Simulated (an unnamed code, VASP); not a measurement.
**Cross-check of Te2Mo between VASP and the unnamed code**

Wanted: the spread between two codes on one cell, functional and k mesh. The cell is taken from a series of runs on this material, whose earlier steps may have relaxed, scaled, displaced or heated it; both programs get it as it stands. Other levels of theory on this material are compared in a session of their own.

Method: plane waves, with VASP 6.6.1 beside it; r2SCAN, in the unnamed code.

**1. The structure**

The cell holds 3 atoms: 2 Te and 1 Mo. Its edges and angles: a = 3.444 Å, b = 3.444 Å, c = 30.500 Å, α = 90.0°, β = 90.0°, γ = 120.0°. It derives from Te2Mo. Vacuum lies along c.

**2. The unnamed code: single point, r2SCAN**

The unnamed code runs on its default PAW (the set named soft_2) files.

With cell and atoms fixed, the geometry can't cause a difference; cores, projectors, grids and the points listed under the comparison can.

The input, input.yaml:

```yaml
crystal:
  lattice:
    - [3.4442427173, 0.0, 0.0]
    - [-1.7221213586, 2.98280169, 0.0]
    - [0.0, 0.0, 30.5]
  atoms:
    - { symbol: Te, position: [0.3333333333, 0.6666666667, 0.4404695171] }
    - { symbol: Mo, position: [0.6666666667, 0.3333333333, 0.5] }
    - { symbol: Te, position: [0.3333333333, 0.6666666667, 0.5595304829] }
  periodic: [true, true, false]
kpoints:
  mp_grid: { grid: [6, 6, 1] }
  band_path:
    path:
      - [0.0, 0.0, 0.0]
      - [0.5, 0.0, 0.0]
      - [0.3333333333, 0.3333333333, 0.0]
      - [0.1666666667, 0.1666666667, 0.0]
    npoints: 1
hamiltonian:
  xc: r2scan
scf:
  occupations: { method: fixed }
  n_extra_bands: 5
output:
  eigenvalues: true
  forces: true
  stress: true
```

Started as:

```bash
> dft run input.yaml --threads 32 --pin off --max-ram 129024MiB --backend cuda --devices 1 --max-vram 157GiB --events-out ev --progress --plain --runs-dir out
```

Numbers of over 12 decimals in the logs are rounded to 6 here.

What it wrote:

```text
scf.n_extra_bands = 5 over 23 filled bands (N_el = 46.0): the run solves 28 bands
GPUs: using 1 of 1 available (devices: 1).
Engine: dft, aarch64-unknown-linux-gnu
Pseudopotentials: kind: paw
Pseudopotential: Te, paw, valence charge 16, recommended cutoff 500 eV (meta_gga), Te.paw
Pseudopotential: Mo, paw, valence charge 14, recommended cutoff 500 eV (meta_gga), Mo.paw
Functional definition: r2SCAN
  parameter k0 = 0.174
  parameter k1 = 0.065
  parameter a1 = 4.9479
  exchange = r2scan_x(k0 = k0, k1 = k1, a1 = a1)
  correlation = r2scan_c
device memory: the entry about to start is reckoned to put 9.1 GiB on a device that reports 182.5 GiB free (of which the cap on the GPU budget leaves the run 157.0 GiB)
GPU FFT provider: cuFFT
GPU libraries: cuBLAS 13.8.1, cuFFT 12.4.0, cuSOLVER 12.3.2
GPU matrix products: emulated (plane waves: as basis.precision tells), large ones in fixed point in workspaces of 1.00 GiB
Crystal: 3 atoms, lattice volume = 313.342 Å³
Basis set: ecut = 500 eV, 7959 PW (Γ), exchange–correlation on 108×108×900 points (64 copies of the dense FFT grid, shifted against one another)
Bands: 28, of which v1, the nominal top of the filled ones, is band 23 counted from 1 (22 counted from 0)
Symmetry: 12 space group operations
Space group: P-6m2 (ITA 187), of the structure as read, at distance tolerance 6.8e-5 Å
k-points: 7 of 36 (time reversal used)
Non-local potential: Te, projectors of the file, l = 0: 2, l = 1: 2, l = 2: 2, l = 3: 2
Non-local potential: Mo, projectors of the file, l = 0: 3, l = 1: 2, l = 2: 2, l = 3: 1
PAW form: soft (Blöchl's): semilocal exchange-correlation on the pseudo side does not see the compensation charge
PAW frozen core: Te, regenerated for the run's functional (the file was generated under x = pbe(κ = 0.804, μ = 0.219515), c = pbe(β = 0.066725))
PAW frozen core: Mo, regenerated for the run's functional (the file was generated under x = pbe(κ = 0.804, μ = 0.219515), c = pbe(β = 0.066725))
PAW one-centre angular grid: Te, 590 points (default); XC on 160 Gauss nodes
PAW one-centre angular grid: Mo, 590 points (default); XC on 160 Gauss nodes
Initial density: superposition of atomic densities (neutral atoms: chi_scale 0, normalization atom), corrected by the library's trained network
Initial wavefunctions: pseudopotential atomic-orbital guess
GPU buffer pool allocated for 164025 grid points (all kernels)
GPU transforms: local potential: pruned to the plane-wave sphere, on 25×25×225; band sums: pruned to the plane-wave sphere, on 27×27×225
Functional: x = r2scan, c = r2scan; τ floored in thin density (d = 2e-4 eV/Å³)
SCF iter   1: F=—  HF=-18957.959074 eV  |F-HF|=—  |Δ(HF+E_count)|=         —  Δρ=3.82e-3  dr2=6.02e-2  dr2_τ=1.81e-2  ethr=1.77e-3  ⟨swp⟩=7.6  Hψ=989  notcnv=0  defer=21
preconditioner: auto → Resta (q_TF=auto, 1.982 Å⁻¹)  ε∞=2.3  [insulator: Δε(μ)=1.333 eV  Ē_g=7.955 eV  n_scr=18 (ndim 8)  ℏωp=8.9 eV  f_vac=0.745  ε∞_Penn≈2.3  vacuum switching on, ρ_ref=4.6e-3 e/Å³]
SCF iter   2: F=—  HF=-18958.006291 eV  |F-HF|=—  |Δ(HF+E_count)|=   4.72e-2  Δρ=3.49e-3  dr2=1.12e-1  dr2_τ=8.61e-3  ethr=1.31e-4  ⟨swp⟩=4.3  Hψ=475  notcnv=0  defer=21
SCF iter   3: F=—  HF=-18957.996000 eV  |F-HF|=—  |Δ(HF+E_count)|=   1.03e-2  Δρ=1.44e-3  dr2=4.00e-3  dr2_τ=1.95e-4  ethr=1.31e-4  ⟨swp⟩=3.9  Hψ=311  notcnv=0  defer=21
SCF iter   4: F=—  HF=-18957.999732 eV  |F-HF|=—  |Δ(HF+E_count)|=   3.73e-3  Δρ=2.29e-4  dr2=1.45e-4  dr2_τ=2.44e-5  ethr=8.69e-6  ⟨swp⟩=4.4  Hψ=444  notcnv=0  defer=21
SCF iter   5: F=—  HF=-18957.999616 eV  |F-HF|=—  |Δ(HF+E_count)|=   1.15e-4  Δρ=3.90e-5  dr2=7.45e-6  dr2_τ=6.62e-7  ethr=3.16e-7  ⟨swp⟩=3.7  Hψ=470  notcnv=0  defer=21
SCF iter   6: F=—  HF=-18957.999822 eV  |F-HF|=—  |Δ(HF+E_count)|=   2.06e-4  Δρ=1.36e-5  dr2=5.61e-7  dr2_τ=3.06e-8  ethr=1.62e-8  ⟨swp⟩=3.9  Hψ=456  notcnv=0  defer=21
SCF iter   7: F=-18957.999823 eV  HF=-18957.999823 eV  |F-HF|=3.20e-8  |Δ(HF+E_count)|=   1.37e-6  Δρ=3.75e-6  dr2=6.53e-8  dr2_τ=5.78e-9  ethr=2.17e-10  ⟨swp⟩=24.9  Hψ=1732  notcnv=0
SCF 1 converged in 7 iterations: F = -18957.999823 eV  dr2 = 6.53e-8
  greatest PAW one-centre occupation: 0.997 electrons in one spin orbital (limit 2), on the Te atom at site 0 (counted from 0), in its partial waves of l = 2
device memory: the entry about to start is reckoned to put 3.0 GiB on a device that reports 182.5 GiB free (of which the cap on the GPU budget leaves the run 157.0 GiB)
NSCF: frozen V_eff on 4 k-points
SCF converged after 7 iterations
Free energy (F): -18957.999823 eV
Harris-Foulkes:  -18957.999823 eV  (|F-HF|=3.20e-8)
Internal energy: -18957.999823 eV  (E = F + TS)
E sigma→0 (E₀):  -18957.999823 eV
Fermi energy:    -4.940578 eV
--- Per-component energies (eV) ---
  E_band       = -1400.611470
  E_kinetic    = 805.367459
  E_local      = -110915.728807  (includes V_loc(G=0)·N_el)
  E_nonlocal   = -476.626593
  E_hartree    = 55283.206907
  E_xc         = -410.270143
  E_vxc        = -481.710786  (∫ρ·V_xc dr)
  E_paw        = -12591.363708  (= ΣΔE_a)
  E_vpaw       = -929.115918  (= ΣTr[D̂ρ^β])
  E_aug_tail   = -0.000069  (compensation charges beyond the density's cutoff)
  E_vtau       = 30.841020  (kinetic-family band-sum trace: ∫τ·v_τ [+ j·A + Jᵃ·Aᵃ] dr)
  E_ewald      = 49347.066624
  E_core_change = 0.348507  (= ΣΔE_core)
  E_smearing   = -0.000000  (= −TS)
  E_closure    = 0.000000  (closes the sum)
  Σ components = -18957.999823   (vs F -18957.999823, Δ=0.00e0)
--- Forces (eV/Å), atoms counted from 1 ---
  atom   1  Te    -0.00000000    -0.00000000    -0.25821964
  atom   2  Mo     0.00000000     0.00000000     0.00000000
  atom   3  Te    -0.00000000    -0.00000000     0.25821964
  max |Σ_I F_I| component: 1.39e-17 eV/Å
--- 2D stress c σ (N/m, compression-positive) ---
        4.596434       0.000000       0.000000
        0.000000       4.596434       0.000000
        0.000000       0.000000       0.000000
  P = ½ c Tr σ = 4.5964 N/m
--- Band table (eV; the first three rows and the last of 7) ---
[... rows of the band table ...]
  ° read free of the cell's end (the report's vacuum.weakly_bound_levels)
```

Wall time 1.7 s (1 × NVIDIA GB200 with 32 threads of Arm Neoverse V2, shared host); peak memory 1.5 GiB.

**3. VASP: single point, r2SCAN**

The same cell, functional and mesh now go to VASP, with its own data sets.

Lines of VASP's logs that name or quote its potential files are left out.

The input, INCAR:

```
SYSTEM = Te2Mo
PREC = Accurate
ENCUT = 440
EDIFF = 1E-06
NELM = 120
ISMEAR = 0
SIGMA = 0.01
LREAL = .FALSE.
ALGO = Normal
METAGGA = R2SCAN
LASPH = .TRUE.
NBANDS = 19
LORBIT = 11
LWAVE = .FALSE.
LCHARG = .FALSE.
ISIF = 2
LDIPOL = .TRUE.
IDIPOL = 3
DIPOL = 0.5 0.5 0.5
LVHAR = .TRUE.
GGA_COMPAT = .FALSE.
EFERMI = MIDGAP
NELMDL = -8
LMIXTAU = .TRUE.
KPAR = 2
```

The input, POSCAR:

```
Te2Mo
1.0
    3.4442427173      0.0000000000      0.0000000000
   -1.7221213586      2.9828016900      0.0000000000
    0.0000000000      0.0000000000     30.5000000000
Te Mo
2 1
Direct
    0.3333333334      0.6666666666      0.4404695171
    0.3333333334      0.6666666666      0.5595304829
    0.6666666667      0.3333333333      0.5000000000
```

The input, KPOINTS:

```
Automatic mesh
0
Gamma
6 6 1
0 0 0
```

The projector-augmented-wave data sets are Te and Mo_sv (PBE family, release 64).

Started as:

```bash
> mpirun -np 2 vasp_std
```

What it wrote:

```text
[banner, memory and clock lines left out]
running    2 mpi-ranks, on    1 nodes
 distrk:  each k-point on    1 cores,    2 groups
 distr:  one band on    1 cores,    1 groups

 POSCAR found type information on POSCAR TeMo
 POSCAR found :  2 types and       3 ions
|                                                                             |
|               ----> ADVICE to this user running VASP <----                  |
|                                                                             |
|     You enforced a specific xc type in the INCAR file but a different       |
|     [... a line on the potential file left out ...]
|     I HOPE YOU KNOW WHAT YOU ARE DOING!                                     |
|                                                                             |

 LDA part: xc-table for (None), standard interpolation
 POSCAR, INCAR and KPOINTS ok, starting setup
 FFT: planning ... GRIDC
 FFT: planning ... GRID_SOFT
 FFT: planning ... GRID
 WAVECAR not read
 entering main loop
       N       E                     dE             d eps       ncg     rms          rms(c)
DAV:   1     0.550138702679E+02    0.55014E+02   -0.11780E+04   378   0.882E+02
DAV:   2    -0.763730151246E+02   -0.13139E+03   -0.12921E+03   387   0.186E+02
DAV:   3    -0.854257656779E+02   -0.90528E+01   -0.89781E+01   361   0.443E+01
DAV:   4    -0.855862247167E+02   -0.16046E+00   -0.16021E+00   373   0.616E+00
DAV:   5    -0.855882127123E+02   -0.19880E-02   -0.19879E-02   349   0.750E-01
DAV:   6    -0.855882640842E+02   -0.51372E-04   -0.51372E-04   392   0.102E-01
DAV:   7    -0.855882646885E+02   -0.60422E-06   -0.60417E-06   357   0.103E-02
DAV:   8    -0.855882646985E+02   -0.10086E-07   -0.99420E-08   296   0.126E-03    0.183E+01
DAV:   9    -0.822324495235E+02    0.33558E+01   -0.33222E+00   266   0.171E+01    0.602E+00
DAV:  10    -0.804768121250E+02    0.17556E+01   -0.11217E+00   311   0.586E+00    0.323E+00
DAV:  11    -0.809379838692E+02   -0.46117E+00   -0.12889E+00   283   0.659E+00    0.295E+00
DAV:  12    -0.806319624641E+02    0.30602E+00   -0.14478E-01   309   0.209E+00    0.128E+00
DAV:  13    -0.797084136126E+02    0.92355E+00   -0.22423E-01   306   0.369E+00    0.430E-01
DAV:  14    -0.791656264504E+02    0.54279E+00   -0.45592E-02   284   0.216E+00    0.436E-01
[...]
DAV:  85    -0.776847909413E+02    0.10470E-02   -0.92010E-05   309   0.717E-02    0.888E-03
DAV:  86    -0.776833584137E+02    0.14325E-02   -0.14168E-04   266   0.112E-01    0.116E-02
DAV:  87    -0.776833538947E+02    0.45190E-05   -0.62399E-07   271   0.473E-03    0.112E-02
DAV:  88    -0.776833506616E+02    0.32331E-05   -0.45742E-08   166   0.186E-03    0.113E-02
DAV:  89    -0.776888586722E+02   -0.55080E-02   -0.15147E-03   272   0.345E-01    0.952E-03
DAV:  90    -0.776881867427E+02    0.67193E-03   -0.14960E-05   314   0.283E-02    0.123E-02
DAV:  91    -0.776882639204E+02   -0.77178E-04   -0.11503E-06   268   0.876E-03    0.135E-02
DAV:  92    -0.776882641582E+02   -0.23779E-06   -0.49887E-08   209   0.198E-03
   1 F= -.77688264E+02 E0= -.77688264E+02  d E =0.000000E+00
```

Hardware: 2 MPI ranks of Intel Xeon Platinum 8488C (Sapphire Rapids), shared host.

OUTCAR, selected parts (step 3):

```text
ion  position               nearest neighbor table
   1  0.333  0.667  0.440-   3 2.69   3 2.69   3 2.69   2 3.63
   2  0.333  0.667  0.560-   3 2.69   3 2.69   3 2.69   1 3.63
   3  0.667  0.333  0.500-   1 2.69   2 2.69   1 2.69   2 2.69   1 2.69   2 2.69

  LATTYP: Found a hexagonal cell.
 ALAT       =     3.4442427173
 C/A-ratio  =     8.8553573320

 Subroutine GETGRP returns: Found 12 space group operations
 (whereof 12 operations were pure point group operations)

The static configuration has the point symmetry D_3h.

 Found      7 irreducible k-points:

   k-points           NKPTS =      7   k-points in BZ     NKDIM =      7   number of bands    NBANDS=     19

   dimension x,y,z NGX =    24 NGY =   24 NGZ =  210
   dimension x,y,z NGXF=    48 NGYF=   48 NGZF=  420

   ENCUT  =  440.0 eV  32.34 Ry    5.69 a.u.   5.89  5.89 52.17*2*pi/ulx,y,z

   NELECT =      26.0000    total number of electrons

 k-points in reciprocal lattice and weights: Automatic mesh
   0.00000000  0.00000000  0.00000000       0.028
   0.16666667 -0.00000000  0.00000000       0.167
   0.33333333 -0.00000000  0.00000000       0.167
   0.50000000 -0.00000000  0.00000000       0.083
   0.16666667  0.16666667  0.00000000       0.167
   0.33333333  0.16666667  0.00000000       0.333
   0.33333333  0.33333333  0.00000000       0.056

 dipolmoment           0.000000      0.000000     -0.000000 electrons x Angstroem

 average (electrostatic) potential at core
       1-100.9719       2-100.9719       3 -88.4322

 E-fermi :  -1.2333

 k-point     1 :       0.0000    0.0000    0.0000
  band No.  band energies     occupation
    ...
      9      -3.6208      2.00000
     10      -3.6208      2.00000
     11      -2.7836      2.00000
     12      -2.7836      2.00000
     13      -2.6649      2.00000
     14       1.6472      0.00000
     15       1.6472      0.00000
     16       1.9629      0.00000
     17       1.9629      0.00000
     18       2.5594      0.00000
    ...

 k-point     2 :       0.1667   -0.0000    0.0000
  band No.  band energies     occupation
    ...
      9      -4.4760      2.00000
     10      -3.2839      2.00000
     11      -3.2671      2.00000
     12      -2.8695      2.00000
     13      -2.6951      2.00000
     14       0.2999      0.00000
     15       0.6342      0.00000
     16       1.1481      0.00000
     17       1.8952      0.00000
     18       3.0412      0.00000
    ...

 k-point     3 :       0.3333   -0.0000    0.0000
  band No.  band energies     occupation
    ...
      9      -5.7215      2.00000
     10      -4.0686      2.00000
     11      -3.6680      2.00000
     12      -3.0681      2.00000
     13      -2.4948      2.00000
     14      -0.3230      0.00000
     15       0.1088      0.00000
     16       1.0477      0.00000
     17       2.1069      0.00000
     18       4.1217      0.00000
    ...

  Total        3.1833767      3.1833767      1.1379354      0.0000000      0.0000000      0.0000000
  in kB       16.2772354     16.2772354      5.8184893      0.0000000      0.0000000      0.0000000
  external PRESSURE =      12.7909867 kB  Pullay stress =       0.0000000 kB

  energy-cutoff  :      440.00
  volume of cell :      313.34
      direct lattice vectors                 reciprocal lattice vectors
     3.444242717  0.000000000  0.000000000     0.290339585  0.167627637  0.000000000
    -1.722121359  2.982801690  0.000000000     0.000000000  0.335255275  0.000000000
     0.000000000  0.000000000 30.500000000     0.000000000  0.000000000  0.032786885

 POSITION                                       TOTAL-FORCE (eV/Angst)
 -----------------------------------------------------------------------------------
      0.00000      1.98853     13.43432        -0.000000     -0.000000     -0.308225
      0.00000      1.98853     17.06568         0.000000     -0.000000      0.308225
      1.72212      0.99427     15.25000        -0.000000      0.000000      0.000000
 -----------------------------------------------------------------------------------
    total drift:                               -0.000001      0.000001      0.000000

  FREE ENERGIE OF THE ION-ELECTRON SYSTEM (eV)
  ---------------------------------------------------
  free  energy   TOTEN  =       -77.6882641582 eV

  energy  without entropy=      -77.6882641582  energy(sigma->0) =      -77.68826416

 vacuum level on the upper side and lower side of the slab         3.091         3.091

 total charge
# of ion       s       p       d       tot
------------------------------------------
    1        1.391   2.037   0.070   3.498
    2        1.391   2.037   0.070   3.498
    3        2.253   6.163   4.001  12.416
--------------------------------------------------
tot          5.036  10.236   4.140  19.412

[... 3 further parts left out ...]
```

**4. Side by side**

Known differences besides the potentials themselves: VASP keeps PBE cores, the unnamed code makes them for the functional; fixed occupations in the unnamed code, narrow Gaussian smearing in VASP; the unnamed code cuts the interaction across the vacuum, VASP repeats the sheet with a dipole correction (LDIPOL); the data sets hold 46 valence electrons in the unnamed code (on its default PAW (the set named soft_2) files) and 26 in VASP; the cutoff is 500 eV in the unnamed code and 440 eV in VASP. Total energies have different zeros and are not compared.

The two programs side by side:

```tsv
quantity	unnamed code	VASP	difference
gap on the k mesh (eV)	1.385	1.385	0.000
```

Forces (eV/Å; atoms numbered as in POSCAR):

```tsv
atom	unnamed code x, y, z	VASP x, y, z
Te1	0.000, 0.000, -0.258	0.000, 0.000, -0.308
Te2	0.000, 0.000, 0.258	0.000, 0.000, 0.308
Mo3	0.000, 0.000, 0.000	0.000, 0.000, 0.000
```

The forces differ by 24 meV/Å r.m.s., which is 16.2 % of the r.m.s. force of 0.145 eV/Å (both taken over all components). A gap on the mesh is an upper bound, since the band edges may lie between its points. Where the cell holds vacuum, a pressure given here is an average over it and none of the material.

**5. Results**

```yaml
r_m_s_force_difference_single_point_r2scan: 24 meV/Å
```

The r.m.s. force difference is 24 meV/Å (single point, r2SCAN), beyond the 12 meV/Å picked in this series as the mark of a large difference. The data sets hold unlike numbers of valence electrons (46 in the unnamed code and 26 in VASP), so part of the differences may come from the potentials. What causes the difference of the single point, r2SCAN pair stays open here. 7 further pairs of this series are not shown here. How closely two codes agree says nothing of how well the functional describes the real material.

[Lines on the potential files, build, host, timing and source positions are cut from VASP's logs without a mark.]

[Logs are printed without paths, hosts, clocks, repeated set-up lines and the standing remarks that a program may print on its own settings, such as how far it seeks lower states.]

[Hosts, paths, dates, database ids (printed as entryN), source tags and the programs' standing remarks are cut or masked in the printed files.]

[VASP runs that did not converge can be left out without a line of their own.]
